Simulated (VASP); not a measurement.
# TeO2 (P4_32_12) in VASP: single point with r2SCAN

Aim: the single point of TeO2 with r2SCAN.

Everything below comes from runs of VASP 6.6.1. Logs are shortened: lines on timing, memory, paths and dates and some standing lists are left out, and cuts for length are marked.

## Step 1: The cell of the first run

The structure is tetragonal, space group P4_32_12 (No. 96). The conventional cell has a = 4.898 Å, b = 4.898 Å, c = 7.764 Å, α = 90.00°, β = 90.00°, γ = 90.00°. Within 2.5 Å of Te (site symmetry 2) lie 4 O at 1.88 to 2.13 Å. Within 2.5 Å of O (site symmetry 1) lie 2 Te at 1.88 to 2.13 Å.

## Step 2: Single point, r2SCAN (15.52 Å³/atom)

POSCAR reads:

```
TeO2
1.0
    4.8979671021      0.0000000000      0.0000000000
    0.0000000000      4.8979671021      0.0000000000
    0.0000000000      0.0000000000      7.7635744222
Te O
4 8
Direct
    0.0348143582      0.0348143582      0.0000000000
    0.4651856418      0.5348143582      0.7500000000
    0.5348143582      0.4651856418      0.2500000000
    0.9651856418      0.9651856418      0.5000000000
    0.2644466248      0.1407891736      0.1825081567
    0.3592108264      0.7644466248      0.9325081567
    0.6407891736      0.2355533752      0.4325081567
    0.7644466248      0.3592108264      0.0674918433
    0.2355533752      0.6407891736      0.5674918433
    0.7355533752      0.8592108264      0.6825081567
    0.1407891736      0.2644466248      0.8174918433
    0.8592108264      0.7355533752      0.3174918433
```

INCAR.step1 reads:

```
ALGO = Normal
EDIFF = 1E-4
ENCUT = 520
GGA = PE
ISMEAR = 0
LASPH = T
LCHARG = F
LREAL = F
LWAVE = T
NBANDS = 48
NELM = 100
PREC = Accurate
SIGMA = 0.02
```

INCAR.step2 reads:

```
ALGO = Normal
EDIFF = 1E-6
ENCUT = 520
ISIF = 2
ISMEAR = 0
ISTART = 1
LASPH = T
LCHARG = T
LELF = T
LMIXTAU = T
LREAL = F
LVHAR = T
LWAVE = F
METAGGA = R2SCAN
NBANDS = 48
NELM = 100
PREC = Accurate
SIGMA = 0.02
```

KPOINTS reads:

```
k-points
0
Gamma
  6 6 4
```

Potentials or basis: VASP PAW PBE potentials, release 64 (Te, O).

Launch:

```sh
> cat potpaw_PBE.64/Te/POTCAR potpaw_PBE.64/O/POTCAR > POTCAR
> cp INCAR.step1 INCAR
> mpirun -np 1 vasp_std > vasp.out
> cp INCAR.step2 INCAR
> mpirun -np 1 vasp_std > vasp.out
```

OUTCAR:

```text
EDIFF = 1E-6
   ENCUT = 520
   ISIF = 2
   ISMEAR = 0
   ISTART = 1
   LASPH = T
   LREAL = F
   METAGGA = R2SCAN
   NELM = 100
   PREC = Accurate

 ion  position               nearest neighbor table
   1  0.035  0.035  0.000-   5 1.88  11 1.88   8 2.13   6 2.13
   2  0.465  0.535  0.750-   6 1.88   9 1.88  10 2.13  11 2.13
   3  0.535  0.465  0.250-   7 1.88   8 1.88   5 2.13  12 2.13
   4  0.965  0.965  0.500-  10 1.88  12 1.88   7 2.13   9 2.13
   5  0.264  0.141  0.183-   1 1.88   3 2.13
   6  0.359  0.764  0.933-   2 1.88   1 2.13
   7  0.641  0.236  0.433-   3 1.88   4 2.13
   8  0.764  0.359  0.067-   3 1.88   1 2.13
   9  0.236  0.641  0.567-   2 1.88   4 2.13
  10  0.736  0.859  0.683-   4 1.88   2 2.13
  11  0.141  0.264  0.817-   1 1.88   2 2.13
  12  0.859  0.736  0.317-   4 1.88   3 2.13

  LATTYP: Found a simple tetragonal cell.
 ALAT       =     4.8979671021
 C/A-ratio  =     1.5850605487

  Lattice vectors:

 A1 = (   4.8979671021,   0.0000000000,   0.0000000000)
 A2 = (   0.0000000000,   4.8979671021,   0.0000000000)
 A3 = (   0.0000000000,   0.0000000000,   7.7635744222)

Analysis of symmetry for initial positions (statically):
=====================================================================
 Subroutine PRICEL returns:
 Original cell was already a primitive cell.

 Routine SETGRP: Setting up the symmetry group for a
 simple tetragonal supercell.

 Subroutine GETGRP returns: Found  8 space group operations
 (whereof  2 operations were pure point group operations)
 out of a pool of 16 trial point group operations.

The static configuration has the point symmetry C_2 .
 The point group associated with its full space group is D_4 .

Analysis of symmetry for dynamics (positions and initial velocities):
=====================================================================
 Subroutine PRICEL returns:
 Original cell was already a primitive cell.

 Routine SETGRP: Setting up the symmetry group for a
 simple tetragonal supercell.

 Subroutine GETGRP returns: Found  8 space group operations
 (whereof  2 operations were pure point group operations)
 out of a pool of 16 trial point group operations.

The dynamic configuration has the point symmetry C_2 .
 The point group associated with its full space group is D_4 .

 Subroutine INISYM returns: Found  8 space group operations
 (whereof  2 operations are pure point group operations),
 and found     1 'primitive' translations

----------------------------------------------------------------------------------------

                                     Primitive cell

  volume of cell :     186.2488

  direct lattice vectors                    reciprocal lattice vectors
     4.897967102  0.000000000  0.000000000     0.204166337  0.000000000  0.000000000
     0.000000000  4.897967102  0.000000000     0.000000000  0.204166337  0.000000000
     0.000000000  0.000000000  7.763574422     0.000000000  0.000000000  0.128806648

  length of vectors
     4.897967102  4.897967102  7.763574422     0.204166337  0.204166337  0.128806648

  position of ions in fractional coordinates (direct lattice)
     0.034814358  0.034814358  0.000000000
     0.465185642  0.534814358  0.750000000
     0.534814358  0.465185642  0.250000000
     0.965185642  0.965185642  0.500000000
     0.264446625  0.140789174  0.182508157
     0.359210826  0.764446625  0.932508157
     0.640789174  0.235553375  0.432508157
     0.764446625  0.359210826  0.067491843
     0.235553375  0.640789174  0.567491843
     0.735553375  0.859210826  0.682508157
     0.140789174  0.264446625  0.817491843
     0.859210826  0.735553375  0.317491843

  ion indices of the primitive-cell ions
   primitive index   ion index
                 1           1
                 2           2
                 3           3
                 4           4
                 5           5
                 6           6
                 7           7
                 8           8
                 9           9
                10          10
                11          11
                12          12

----------------------------------------------------------------------------------------

 KPOINTS: k-points

Automatic generation of k-mesh.
 Grid dimensions read from file:
 generate k-points for:    6    6    4

 Generating k-lattice:

  Cartesian coordinates                     Fractional coordinates (reciprocal lattice)
     0.034027723  0.000000000  0.000000000     0.166666667  0.000000000  0.000000000
     0.000000000  0.034027723  0.000000000     0.000000000  0.166666667  0.000000000
     0.000000000  0.000000000  0.032201662     0.000000000  0.000000000  0.250000000

  Length of vectors
     0.034027723  0.034027723  0.032201662

  Shift w.r.t. Gamma in fractional coordinates (k-lattice)
     0.000000000  0.000000000  0.000000000

 Subroutine IBZKPT returns following result:
 ===========================================

 Found     30 irreducible k-points:

 Following reciprocal coordinates:
            Coordinates               Weight
  0.000000  0.000000  0.000000      1.000000
  0.166667  0.000000  0.000000      4.000000
  0.333333  0.000000  0.000000      4.000000
  0.500000  0.000000  0.000000      2.000000
  0.166667  0.166667  0.000000      4.000000
  0.333333  0.166667  0.000000      8.000000
[... 16 lines left out ...]
  0.333333  0.000000  0.500000      4.000000
  0.500000  0.000000  0.500000      2.000000
 [... further k-points ...]
   k-points           NKPTS =     30   k-points in BZ     NKDIM =     30   number of bands    NBANDS=     48
   number of dos      NEDOS =    301   number of ions     NIONS =     12
   total plane-waves  NPLWV =  77760
   dimension x,y,z NGX =    36 NGY =   36 NGZ =   60
   dimension x,y,z NGXF=    72 NGYF=   72 NGZF=  120
   ions per type =               4   8
   NGX,Y,Z   is equivalent  to a cutoff of  12.22, 12.22, 12.85 a.u.
   NGXF,Y,Z  is equivalent  to a cutoff of  24.44, 24.44, 25.70 a.u.
 SYSTEM =  unknown system
   PREC   = accura    normal or accurate (medium, high low for compatibility)
   ISTART =      1    job   : 0-new  1-cont  2-samecut
   ICHARG =      0    charge: 1-file 2-atom 10-const
   ISPIN  =      1    spin polarized calculation?
   LNONCOLLINEAR =      F non collinear calculations
   LSORBIT =      F    spin-orbit coupling
   LASPH  =      T    aspherical Exc in radial PAW
   ENCUT  =  520.0 eV  38.22 Ry    6.18 a.u.   9.11  9.11 14.44*2*pi/ulx,y,z
   NELM   =    100;   NELMIN=  2; NELMDL=  0     # of ELM steps
   EDIFF  = 0.1E-05   stopping-criterion for ELM
   LREAL  =      F    real-space projection
   EDIFFG = 0.1E-04   stopping-criterion for IOM
   NSW    =      0    number of steps for IOM
   IBRION =     -1    ionic relax: 0-MD 1-quasi-New 2-CG
   NFREE  =      0    steps in history (QN), initial steepest desc. (CG)
   ISIF   =      2    stress and relaxation
   ISYM   =      2    0-nonsym 1-usesym 2-fastsym
   POTIM  = 0.5000    time-step for ionic-motion
   TEBEG  =    0.0;   TEEND  =   0.0 temperature during run
   PSTRESS=    0.0 pullay stress
   NELECT =      72.0000    total number of electrons
   NUPDOWN=      -1.0000    fix difference up-down
   EMIN   =  10.00;   EMAX   =-10.00  energy-range for DOS
   EFERMI =   0.00;   METHOD = LEGACY
   ISMEAR =     0;   SIGMA  =   0.02  broadening in eV -4-tet -1-fermi 0-gaus
   EFERMI_NEDOS =   21; number of points for ismear=-14 and -15
   IALGO  =     38    algorithm
   IMIX   =      4    mixing-type and parameters
     AMIX     =   0.40;   BMIX     =  1.00
     AMIX_MAG =   1.60;   BMIX_MAG =  1.00
  volume/ion in A,a.u.               =      15.52       104.74
  Fermi-wavevector in a.u.,A,eV,Ry     =   1.192581  2.253651 19.350875  1.422249
  Thomas-Fermi vector in A             =   2.328616
   LORBIT       =      0    0 simple, 1 ext, 2 COOP (PROOUT), +10 PAW based schemes
   METAGGA = R2SCAN    functional components
   LHFCALC =     F    Hartree Fock is set to
   AEXX    =    0.0000 exact exchange contribution
   IVDW    =     0    specifies the selected vdW correction
   LEPSILON=     F    determine dielectric tensor
   LRPA    =     F    only Hartree local field effects (RPA)
 non-spin polarized calculation
 Gauss-broadening in eV      SIGMA  =   0.02
  energy-cutoff  :      520.00
  volume of cell :      186.25
 maximum number of plane-waves:      5088
   NGX = 19   NGY = 19   NGZ = 29

 number of electron      71.9999989 magnetization

 Free energy of the ion-electron system (eV)
  ---------------------------------------------------
  ext. energy  EPLUGINS =         0.00000000
  ---------------------------------------------------
  free energy    TOTEN  =      -162.60849051 eV

  energy without entropy =     -162.60849051  energy(sigma->0) =     -162.60849051

 E-fermi :   4.1107     XC(G=0): -10.2929

 val. band max:        3.9724742568   @ k =   0.3333   0.0000   0.0000
 cond. band min:       7.4193578674   @ k =   0.3333   0.1667   0.0000
 fundamental gap:      3.4468836106
 Fermi energy:         4.1106563837

 k-point     1 :       0.0000    0.0000    0.0000
  band No.  band energies     occupation
      1     -16.8269      2.00000
      2     -15.8519      2.00000
      3     -15.8519      2.00000
      4     -14.6147      2.00000
      5     -14.5139      2.00000
      6     -14.4936      2.00000
[... 40 lines left out ...]
     47      11.6949      0.00000
     48      12.3475      0.00000

 k-point     2 :       0.1667    0.0000    0.0000
  band No.  band energies     occupation
      1     -16.7572      2.00000
      2     -15.8909      2.00000
      3     -15.7846      2.00000
      4     -14.7668      2.00000
      5     -14.6460      2.00000
      6     -14.6320      2.00000
[... 1114 lines left out ...]
 k-point    24 :       0.5000    0.0000    0.5000
  band No.  band energies     occupation
      1     -16.2584      2.00000
      2     -16.2584      2.00000
      3     -15.4732      2.00000
      4     -15.4732      2.00000
      5     -14.5728      2.00000
      6     -14.5728      2.00000
[... 40 lines left out ...]
     47      11.4194      0.00000
     48      11.4194      0.00000

 [... further k-points ...]

------------------------ aborting loop because EDIFF is reached ----------------------------------------

  FORCE on cell =-STRESS in cart. coord.  units (eV):
  Direction    XX          YY          ZZ          XY          YZ          ZX
  --------------------------------------------------------------------------------------
  -------------------------------------------------------------------------------------
  Total       -1.5992519     -1.5992519     -1.7229025      0.0000000      0.0000000      0.0000000
  in kB      -13.7573254    -13.7573254    -14.8210109      0.0000000      0.0000000      0.0000000
  external PRESSURE =     -14.1118873 kB  Pullay stress =       0.0000000 kB

 VOLUME and BASIS-vectors are now :
 -----------------------------------------------------------------------------
  energy-cutoff  :      520.00
  volume of cell :      186.25
      direct lattice vectors                 reciprocal lattice vectors
     4.897967102  0.000000000  0.000000000     0.204166337  0.000000000  0.000000000
     0.000000000  4.897967102  0.000000000     0.000000000  0.204166337  0.000000000
     0.000000000  0.000000000  7.763574422     0.000000000  0.000000000  0.128806648

 POSITION                                       TOTAL-FORCE (eV/Angst)
 -----------------------------------------------------------------------------------
      0.17052      0.17052      0.00000        -0.012796     -0.012796      0.000000
      2.27846      2.61950      5.82268         0.012796     -0.012796      0.000000
      2.61950      2.27846      1.94089        -0.012796      0.012796     -0.000000
      4.72745      4.72745      3.88179         0.012796      0.012796      0.000000
      1.29525      0.68958      1.41692         0.007604      0.009752     -0.016457
      1.75940      3.74423      7.23960        -0.009752      0.007604     -0.016457
      3.13856      1.15373      3.35781         0.009752     -0.007604     -0.016457
      3.74423      1.75940      0.52398         0.007604     -0.009752      0.016457
      1.15373      3.13856      4.40577        -0.007604      0.009752      0.016457
      3.60272      4.20839      5.29870        -0.007604     -0.009752     -0.016457
      0.68958      1.29525      6.34666         0.009752      0.007604      0.016457
      4.20839      3.60272      2.46487        -0.009752     -0.007604      0.016457
 -----------------------------------------------------------------------------------
    total drift:                               -0.000001      0.000001      0.000000

  FREE ENERGIE OF THE ION-ELECTRON SYSTEM (eV)
  ---------------------------------------------------
  free  energy   TOTEN  =      -162.6084905138 eV

  energy  without entropy=     -162.6084905138  energy(sigma->0) =     -162.60849051
```

Run time: 7.7 min. Hardware: 1 thread of Intel Xeon 6975P-C (Granite Rapids), shared host; peak memory 0.42 GiB.

Results:

* Free energy: -162.6085 eV
* Pressure: -1.4 GPa
* Largest force: 0.021 eV/Å
* Band gap on the k mesh: 3.45 eV (least direct gap 3.49 eV)

Forces on the atoms (eV/Å):
```
Te  -0.013 -0.013  0.000
Te   0.013 -0.013  0.000
Te  -0.013  0.013  0.000
Te   0.013  0.013  0.000
O    0.008  0.010 -0.016
O   -0.010  0.008 -0.016
O    0.010 -0.008 -0.016
O    0.008 -0.010  0.016
O   -0.008  0.010  0.016
O   -0.008 -0.010 -0.016
O    0.010  0.008  0.016
O   -0.010 -0.008  0.016
```

Caveat: the PAW data sets were made with another functional, which shifts forces and pressure a little; spin-orbit coupling is left out, which moves the levels of the heavy elements.
